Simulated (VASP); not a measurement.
# NbVC₂: relaxed cell and band gap, by functional

NbVC₂, R-3m (no. 166), 4 atoms in the cell.

| Functional | Volume (Å³/atom) | Change from the starting volume (fraction) | Gap, path and mesh (eV) | Moment (μB/cell) | Time (s) |
|---|---|---|---|---|---|
| LDA | 9.73 | -0.058 | 0.00 | 0.00 | 585 |
| LDA (PW92) | 9.72 | -0.059 | 0.00 | 0.00 | 566 |
| LDA (VWN5) | 9.71 | -0.060 | 0.00 | 0.01 | 730 |
| LDA (Hedin-Lundqvist) | 9.74 | -0.057 | 0.00 | 0.00 | 557 |
| LDA (Wigner) | 10.00 | -0.032 | 0.00 | 0.00 | 532 |
| PBEsol | 9.90 | -0.042 | 0.00 | 0.00 | 652 |

## Input of the first row

INCAR.step1:
```
SYSTEM = NbVC2
  PREC = Accurate
  ENCUT = 600
  EDIFF = 1E-7
  ISMEAR = 0
  SIGMA = 0.02
  LREAL = .False.
  LASPH = .True.
  GGA_COMPAT = .False.
  ALGO = Normal
  NELM = 150
  ISIF = 3
  LWAVE = .False.
  LCHARG = .False.
  ISPIN = 2
  MAGMOM = 0 2 0 0
  LORBIT = 11
  LMAXMIX = 4
  GGA = CA
  IBRION = 2
  EDIFFG = -0.005
  NSW = 60
  KPAR = 4
```

INCAR.step2, as INCAR.step1 but for:
```
- NSW = 60
+ NSW = 40
```

INCAR.step3, as INCAR.step2 but for:
```
- ISIF = 3
- IBRION = 2
- EDIFFG = -0.005
- NSW = 40
+ ISIF = 2
+ NBANDS = 29
```

KPOINTS:
```
k-points
0
Gamma
  8 8 8
```

KPOINTS_OPT:
```
path GLB1,BZGX,QFP1Z,LP
8
line-mode
reciprocal
 0.0000000000  0.0000000000  0.0000000000  G
 0.5000000000  0.0000000000  0.0000000000  L

 0.5000000000  0.0000000000  0.0000000000  L
 0.5000000000  0.1877727409 -0.1877727409  B1

 0.8122272591  0.5000000000  0.1877727409  B
 0.5000000000  0.5000000000  0.5000000000  Z

 0.5000000000  0.5000000000  0.5000000000  Z
 0.0000000000  0.0000000000  0.0000000000  G

 0.0000000000  0.0000000000  0.0000000000  G
 0.3438863704  0.0000000000 -0.3438863704  X

 0.6561136296  0.3438863704  0.0000000000  Q
 0.5000000000  0.5000000000  0.0000000000  F

 0.5000000000  0.5000000000  0.0000000000  F
 0.6561136296  0.6561136296  0.1877727409  P1

 0.6561136296  0.6561136296  0.1877727409  P1
 0.5000000000  0.5000000000  0.5000000000  Z

 0.5000000000  0.0000000000  0.0000000000  L
 0.8122272591  0.3438863704  0.3438863704  P
```

POSCAR.step1:
```
NbVC2
1.0
    1.5432317603      0.8909852722      5.0075023923
   -1.5432317603      0.8909852722      5.0075023923
    0.0000000000     -1.7819705444      5.0075023923
Nb V C
1 1 2
Direct
    0.0000000000      0.0000000000      0.0000000000
    0.5000000000      0.5000000000      0.5000000000
    0.2444250000      0.2444250000      0.2444250000
    0.7555750000      0.7555750000      0.7555750000
```

Commands (each step's output is kept before the next begins):
```
cat potpaw_LDA.64/Nb_sv/POTCAR potpaw_LDA.64/V_sv/POTCAR potpaw_LDA.64/C/POTCAR > POTCAR
cp INCAR.step1 INCAR
cp POSCAR.step1 POSCAR
mpirun -np 4 vasp_std > vasp.out
cp CONTCAR POSCAR
rm WAVECAR CHG
cp INCAR.step2 INCAR
mpirun -np 4 vasp_std > vasp.out
cp CONTCAR POSCAR
rm WAVECAR CHG
cp INCAR.step3 INCAR
mpirun -np 4 vasp_std > vasp.out
```

Changes of the last row against the first:
```
(all steps)
- GGA = CA
+ GGA = PS
- cat potpaw_LDA.64/Nb_sv/POTCAR potpaw_LDA.64/V_sv/POTCAR potpaw_LDA.64/C/POTCAR > POTCAR
+ cat potpaw_PBE.64/Nb_sv/POTCAR potpaw_PBE.64/V_sv/POTCAR potpaw_PBE.64/C/POTCAR > POTCAR
```

VASP 6.6.1 took 585 s on 4 cores (Intel Xeon 6975P-C (Granite Rapids)), a shared host.
